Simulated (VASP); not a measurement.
# Sn2Ru (I4/mcm) in VASP: single point with r2SCAN

Aim: the single point of Sn2Ru with r2SCAN.

Program: VASP 6.6.1. These are calculated values, not measurements. Logs are shortened: lines on timing, memory, paths and dates and some standing lists are left out, and cuts for length are marked.

## Step 1: The cell of the first run

The structure is tetragonal, space group I4/mcm (No. 140). The conventional cell has a = 6.380 Å, b = 6.380 Å, c = 5.769 Å, α = 90.00°, β = 90.00°, γ = 90.00°. Sn (site symmetry m2m) has 4 Ru at 2.79 Å and 11 Sn at 2.95 to 3.56 Å within 3.7 Å. Ru (site symmetry 422) has 8 Sn at 2.79 Å and 2 Ru at 2.88 Å within 3.7 Å.

## Step 2: Single point, r2SCAN

Input file POSCAR:

```
Sn2Ru
1.0
   -3.1900266397      3.1900266397      2.8846579065
    3.1900266397     -3.1900266397      2.8846579065
    3.1900266397      3.1900266397     -2.8846579065
Sn Ru
4 2
Direct
    0.6635621776      0.1635621776      0.8271243551
    0.1635621776      0.3364378224      0.5000000000
    0.3364378224      0.8364378224      0.1728756449
    0.8364378224      0.6635621776      0.5000000000
    0.2500000000      0.2500000000      0.0000000000
    0.7500000000      0.7500000000      0.0000000000
```

Input file INCAR.step1:

```
SYSTEM = Sn2Ru
  PREC = Accurate
  ENCUT = 520
  ISMEAR = 0
  SIGMA = 0.1
  LREAL = .FALSE.
  LASPH = .TRUE.
  NELM = 100
  NBANDS = 51
  GGA = PE
  ALGO = Normal
  EDIFF = 1E-4
  LWAVE = .TRUE.
  LCHARG = .FALSE.
```

Input file INCAR.step2:

```
SYSTEM = Sn2Ru
  PREC = Accurate
  ENCUT = 520
  EDIFF = 1E-6
  ISMEAR = 0
  SIGMA = 0.1
  LREAL = .FALSE.
  LASPH = .TRUE.
  NELM = 100
  ALGO = Normal
  ISIF = 2
  LWAVE = .FALSE.
  LCHARG = .FALSE.
  METAGGA = R2SCAN
  LMIXTAU = .TRUE.
  NBANDS = 51
  ISTART = 1
```

Input file KPOINTS:

```
Automatic mesh
0
G
  10 10 10
  0 0 0
```

Potentials or basis: VASP PAW PBE potentials, release 64 (Sn_d, Ru_pv).

Launch:

```console
$ cat potpaw_PBE.64/Sn_d/POTCAR potpaw_PBE.64/Ru_pv/POTCAR > POTCAR
$ cp INCAR.step1 INCAR
$ mpirun -np 1 vasp_std > vasp.out
$ cp INCAR.step2 INCAR
$ mpirun -np 1 vasp_std > vasp.out
```

OUTCAR:

```text
SYSTEM = Sn2Ru
   PREC = Accurate
   ENCUT = 520
   EDIFF = 1E-6
   ISMEAR = 0
   LREAL = .FALSE.
   LASPH = .TRUE.
   NELM = 100
   ISIF = 2
   METAGGA = R2SCAN
   ISTART = 1

 ion  position               nearest neighbor table
   1  0.664  0.164  0.827-   5 2.79   6 2.79   5 2.79   6 2.79   3 2.95   3 3.28   3 3.28   4 3.38
                             2 3.38   2 3.38   4 3.38   4 3.56   2 3.56   2 3.56   4 3.56
   2  0.164  0.336  0.500-   6 2.79   5 2.79   5 2.79   6 2.79   4 2.95   4 3.28   4 3.28   1 3.38
                             3 3.38   3 3.38   1 3.38   1 3.56   3 3.56   1 3.56   3 3.56
   3  0.336  0.836  0.173-   5 2.79   6 2.79   5 2.79   6 2.79   1 2.95   1 3.28   1 3.28   4 3.38
                             2 3.38   4 3.38   2 3.38   4 3.56   2 3.56   4 3.56   2 3.56
   4  0.836  0.664  0.500-   5 2.79   6 2.79   6 2.79   5 2.79   2 2.95   2 3.28   2 3.28   3 3.38
                             1 3.38   1 3.38   3 3.38   3 3.56   1 3.56   1 3.56   3 3.56
   5  0.250  0.250  0.000-   3 2.79   1 2.79   2 2.79   2 2.79   4 2.79   4 2.79   3 2.79   1 2.79
                             6 2.88   6 2.88
   6  0.750  0.750  0.000-   3 2.79   1 2.79   4 2.79   4 2.79   2 2.79   2 2.79   1 2.79   3 2.79
                             5 2.88   5 2.88

  LATTYP: Found a body centered tetragonal cell.
 ALAT       =     6.3800532794
 C/A-ratio  =     0.9042739238

  Lattice vectors:

 A1 = (  -3.1900266397,   3.1900266397,   2.8846579065)
 A2 = (   3.1900266397,  -3.1900266397,   2.8846579065)
 A3 = (   3.1900266397,   3.1900266397,  -2.8846579065)

Analysis of symmetry for initial positions (statically):
=====================================================================
 Subroutine PRICEL returns:
 Original cell was already a primitive cell.

 Routine SETGRP: Setting up the symmetry group for a
 body centered tetragonal supercell.

 Subroutine GETGRP returns: Found 16 space group operations
 (whereof  8 operations were pure point group operations)
 out of a pool of 16 trial point group operations.

The static configuration has the point symmetry C_4h.
 The point group associated with its full space group is D_4h.

Analysis of symmetry for dynamics (positions and initial velocities):
=====================================================================
 Subroutine PRICEL returns:
 Original cell was already a primitive cell.

 Routine SETGRP: Setting up the symmetry group for a
 body centered tetragonal supercell.

 Subroutine GETGRP returns: Found 16 space group operations
 (whereof  8 operations were pure point group operations)
 out of a pool of 16 trial point group operations.

The dynamic configuration has the point symmetry C_4h.
 The point group associated with its full space group is D_4h.

 Subroutine INISYM returns: Found 16 space group operations
 (whereof  8 operations are pure point group operations),
 and found     1 'primitive' translations

----------------------------------------------------------------------------------------

                                     Primitive cell

  volume of cell :     117.4202

  direct lattice vectors                    reciprocal lattice vectors
    -3.190026640  3.190026640  2.884657907     0.000000000  0.156738503  0.173330778
     3.190026640 -3.190026640  2.884657907     0.156738503  0.000000000  0.173330778
     3.190026640  3.190026640 -2.884657907     0.156738503  0.156738503  0.000000000

  length of vectors
     5.354791421  5.354791421  5.354791421     0.233688932  0.233688932  0.221661717

  position of ions in fractional coordinates (direct lattice)
     0.663562178  0.163562178  0.827124355
     0.163562178  0.336437822  0.500000000
     0.336437822  0.836437822  0.172875645
     0.836437822  0.663562178  0.500000000
     0.250000000  0.250000000  0.000000000
     0.750000000  0.750000000  0.000000000

  ion indices of the primitive-cell ions
   primitive index   ion index
                 1           1
                 2           2
                 3           3
                 4           4
                 5           5
                 6           6

----------------------------------------------------------------------------------------

 KPOINTS: Automatic mesh

Automatic generation of k-mesh.
 Grid dimensions read from file:
 generate k-points for:   10   10   10

 Generating k-lattice:

  Cartesian coordinates                     Fractional coordinates (reciprocal lattice)
     0.000000000  0.015673850  0.017333078     0.100000000 -0.000000000  0.000000000
     0.015673850  0.000000000  0.017333078    -0.000000000  0.100000000  0.000000000
     0.015673850  0.015673850  0.000000000     0.000000000  0.000000000  0.100000000

  Length of vectors
     0.023368893  0.023368893  0.022166172

  Shift w.r.t. Gamma in fractional coordinates (k-lattice)
     0.000000000  0.000000000  0.000000000

 Subroutine IBZKPT returns following result:
 ===========================================

 Found    102 irreducible k-points:

 Following reciprocal coordinates:
            Coordinates               Weight
  0.000000  0.000000  0.000000      1.000000
  0.100000  0.000000 -0.000000      8.000000
  0.200000  0.000000 -0.000000      8.000000
  0.300000  0.000000 -0.000000      8.000000
  0.400000  0.000000  0.000000      8.000000
  0.500000  0.000000 -0.000000      4.000000
[... 16 lines left out ...]
  0.300000  0.300000 -0.000000      8.000000
  0.400000  0.300000 -0.000000     16.000000
 [... further k-points ...]
   k-points           NKPTS =    102   k-points in BZ     NKDIM =    102   number of bands    NBANDS=     51
   number of dos      NEDOS =    301   number of ions     NIONS =      6
   total plane-waves  NPLWV =  64000
   dimension x,y,z NGX =    40 NGY =   40 NGZ =   40
   dimension x,y,z NGXF=    80 NGYF=   80 NGZF=   80
   ions per type =               4   2
   NGX,Y,Z   is equivalent  to a cutoff of  12.42, 12.42, 12.42 a.u.
   NGXF,Y,Z  is equivalent  to a cutoff of  24.84, 24.84, 24.84 a.u.
 SYSTEM =  Sn2Ru
   PREC   = accura    normal or accurate (medium, high low for compatibility)
   ISTART =      1    job   : 0-new  1-cont  2-samecut
   ICHARG =      0    charge: 1-file 2-atom 10-const
   ISPIN  =      1    spin polarized calculation?
   LNONCOLLINEAR =      F non collinear calculations
   LSORBIT =      F    spin-orbit coupling
   LASPH  =      T    aspherical Exc in radial PAW
   ENCUT  =  520.0 eV  38.22 Ry    6.18 a.u.   9.96  9.96  9.96*2*pi/ulx,y,z
   NELM   =    100;   NELMIN=  2; NELMDL=  0     # of ELM steps
   EDIFF  = 0.1E-05   stopping-criterion for ELM
   LREAL  =      F    real-space projection
   EDIFFG = 0.1E-04   stopping-criterion for IOM
   NSW    =      0    number of steps for IOM
   IBRION =     -1    ionic relax: 0-MD 1-quasi-New 2-CG
   NFREE  =      0    steps in history (QN), initial steepest desc. (CG)
   ISIF   =      2    stress and relaxation
   ISYM   =      2    0-nonsym 1-usesym 2-fastsym
   POTIM  = 0.5000    time-step for ionic-motion
   TEBEG  =    0.0;   TEEND  =   0.0 temperature during run
   PSTRESS=    0.0 pullay stress
   NELECT =      84.0000    total number of electrons
   NUPDOWN=      -1.0000    fix difference up-down
   EMIN   =  10.00;   EMAX   =-10.00  energy-range for DOS
   EFERMI =   0.00;   METHOD = LEGACY
   ISMEAR =     0;   SIGMA  =   0.10  broadening in eV -4-tet -1-fermi 0-gaus
   EFERMI_NEDOS =   21; number of points for ismear=-14 and -15
   IALGO  =     38    algorithm
   IMIX   =      4    mixing-type and parameters
     AMIX     =   0.40;   BMIX     =  1.00
     AMIX_MAG =   1.60;   BMIX_MAG =  1.00
  volume/ion in A,a.u.               =      19.57       132.07
  Fermi-wavevector in a.u.,A,eV,Ry     =   1.464155  2.766851 29.167474  2.143749
  Thomas-Fermi vector in A             =   2.580164
   LORBIT       =      0    0 simple, 1 ext, 2 COOP (PROOUT), +10 PAW based schemes
   METAGGA = R2SCAN    functional components
   LHFCALC =     F    Hartree Fock is set to
   AEXX    =    0.0000 exact exchange contribution
   IVDW    =     0    specifies the selected vdW correction
   LEPSILON=     F    determine dielectric tensor
   LRPA    =     F    only Hartree local field effects (RPA)
 non-spin polarized calculation
 Gauss-broadening in eV      SIGMA  =   0.10
  energy-cutoff  :      520.00
  volume of cell :      117.42
 maximum number of plane-waves:      3188
   NGX = 19   NGY = 19   NGZ = 19

 number of electron      84.0000028 magnetization

 Free energy of the ion-electron system (eV)
  ---------------------------------------------------
  ext. energy  EPLUGINS =         0.00000000
  ---------------------------------------------------
  free energy    TOTEN  =      -150.39634352 eV

  energy without entropy =     -150.38028733  energy(sigma->0) =     -150.38831543

 E-fermi :  10.5665     XC(G=0): -12.9589

 val. band max:       10.5554767897   @ k =   0.5000   0.4000  -0.0000
 cond. band min:      10.5708405408   @ k =   0.3000   0.1000   0.1000
 fundamental gap:      0.0153637511
 Fermi energy:        10.5664835727

 k-point     1 :       0.0000    0.0000    0.0000
  band No.  band energies     occupation
      1     -33.0645      2.00000
      2     -32.8354      2.00000
      3     -32.8354      2.00000
      4     -32.8023      2.00000
      5     -32.8023      2.00000
      6     -32.7552      2.00000
[... 43 lines left out ...]
     50      16.5216      0.00000
     51      16.5216      0.00000

 k-point     2 :       0.1000    0.0000   -0.0000
  band No.  band energies     occupation
      1     -33.0571      2.00000
      2     -32.8346      2.00000
      3     -32.8346      2.00000
      4     -32.8032      2.00000
      5     -32.8032      2.00000
      6     -32.7630      2.00000
[... 43 lines left out ...]
     50      16.0475      0.00000
     51      16.6385      0.00000

 k-point     3 :       0.2000    0.0000   -0.0000
  band No.  band energies     occupation
      1     -33.0357      2.00000
      2     -32.8324      2.00000
      3     -32.8324      2.00000
      4     -32.8057      2.00000
      5     -32.8057      2.00000
      6     -32.7855      2.00000
[... 1123 lines left out ...]
     50      15.7287      0.00000
     51      16.0255      0.00000

 k-point    24 :       0.4000    0.3000   -0.0000
  band No.  band energies     occupation
      1     -33.0026      2.00000
      2     -32.8308      2.00000
      3     -32.8287      2.00000
      4     -32.8204      2.00000
      5     -32.8095      2.00000
      6     -32.8089      2.00000
[... 43 lines left out ...]
     50      16.0875      0.00000
     51      16.1301      0.00000

 [... further k-points ...]

------------------------ aborting loop because EDIFF is reached ----------------------------------------

  FORCE on cell =-STRESS in cart. coord.  units (eV):
  Direction    XX          YY          ZZ          XY          YZ          ZX
  --------------------------------------------------------------------------------------
  -------------------------------------------------------------------------------------
  Total        0.2763869      0.2763869      0.2621875      0.0000000     -0.0000000      0.0000000
  in kB        3.7712481      3.7712481      3.5774995      0.0000000     -0.0000000      0.0000000
  external PRESSURE =       3.7066652 kB  Pullay stress =       0.0000000 kB

 VOLUME and BASIS-vectors are now :
 -----------------------------------------------------------------------------
  energy-cutoff  :      520.00
  volume of cell :      117.42
      direct lattice vectors                 reciprocal lattice vectors
    -3.190026640  3.190026640  2.884657907     0.000000000  0.156738503  0.173330778
     3.190026640 -3.190026640  2.884657907     0.156738503  0.000000000  0.173330778
     3.190026640  3.190026640 -2.884657907     0.156738503  0.156738503  0.000000000

 POSITION                                       TOTAL-FORCE (eV/Angst)
 -----------------------------------------------------------------------------------
      1.04354      4.23356      0.00000        -0.015437     -0.015437      0.000000
      2.14649      1.04354      0.00000         0.015437     -0.015437      0.000000
      2.14649     -1.04354      2.88466         0.015437      0.015437     -0.000000
      1.04354      2.14649      2.88466        -0.015437      0.015437      0.000000
      0.00000      0.00000      1.44233         0.000000     -0.000000      0.000000
      0.00000      0.00000      4.32699         0.000000     -0.000000      0.000000
 -----------------------------------------------------------------------------------
    total drift:                                0.000000     -0.000000      0.000000

  FREE ENERGIE OF THE ION-ELECTRON SYSTEM (eV)
  ---------------------------------------------------
  free  energy   TOTEN  =      -150.3963435197 eV

  energy  without entropy=     -150.3802873328  energy(sigma->0) =     -150.38831543
```

Wall time 33 min (1 thread of Oxide Virtual Turin-like, shared host); peak memory 0.55 GiB.

Results:

```
Free energy            : -150.3963 eV
Pressure               : 0.4 GPa
Largest force          : 0.022 eV/Å
Band gap on the k mesh : zero (bands 42 and 43 overlap by 0.87 eV)
```

Forces on the atoms (eV/Å):
```
Sn  -0.015 -0.015  0.000
Sn   0.015 -0.015  0.000
Sn   0.015  0.015  0.000
Sn  -0.015  0.015  0.000
Ru   0.000  0.000  0.000
Ru   0.000  0.000  0.000
```

Levels at points of the mesh, in eV from the Fermi level:
```csv
k point,band 38,band 39,band 40,band 41,band 42,band 43,band 44,band 45,band 46,band 47
"(0.00, 0.00, 0.00)",-2.06,-1.76,-1.14,-1.02,-0.65,-0.28,-0.28,1.63,1.63,1.85
"(0.50, 0.00, 0.00)",-2.29,-0.97,-0.97,-0.26,-0.26,1.00,1.00,2.56,2.56,4.00
"(0.50, 0.50, 0.00)",-1.79,-1.23,-1.01,-1.00,-0.64,-0.27,2.36,2.39,2.55,3.63
"(0.50, 0.50, 0.50)",-1.20,-0.65,-0.59,-0.59,-0.01,1.73,1.75,3.31,3.31,4.11
```

Caveat: the PAW data sets were made with another functional, which shifts forces and pressure a little; spin-orbit coupling is left out, which moves the levels of the heavy elements.
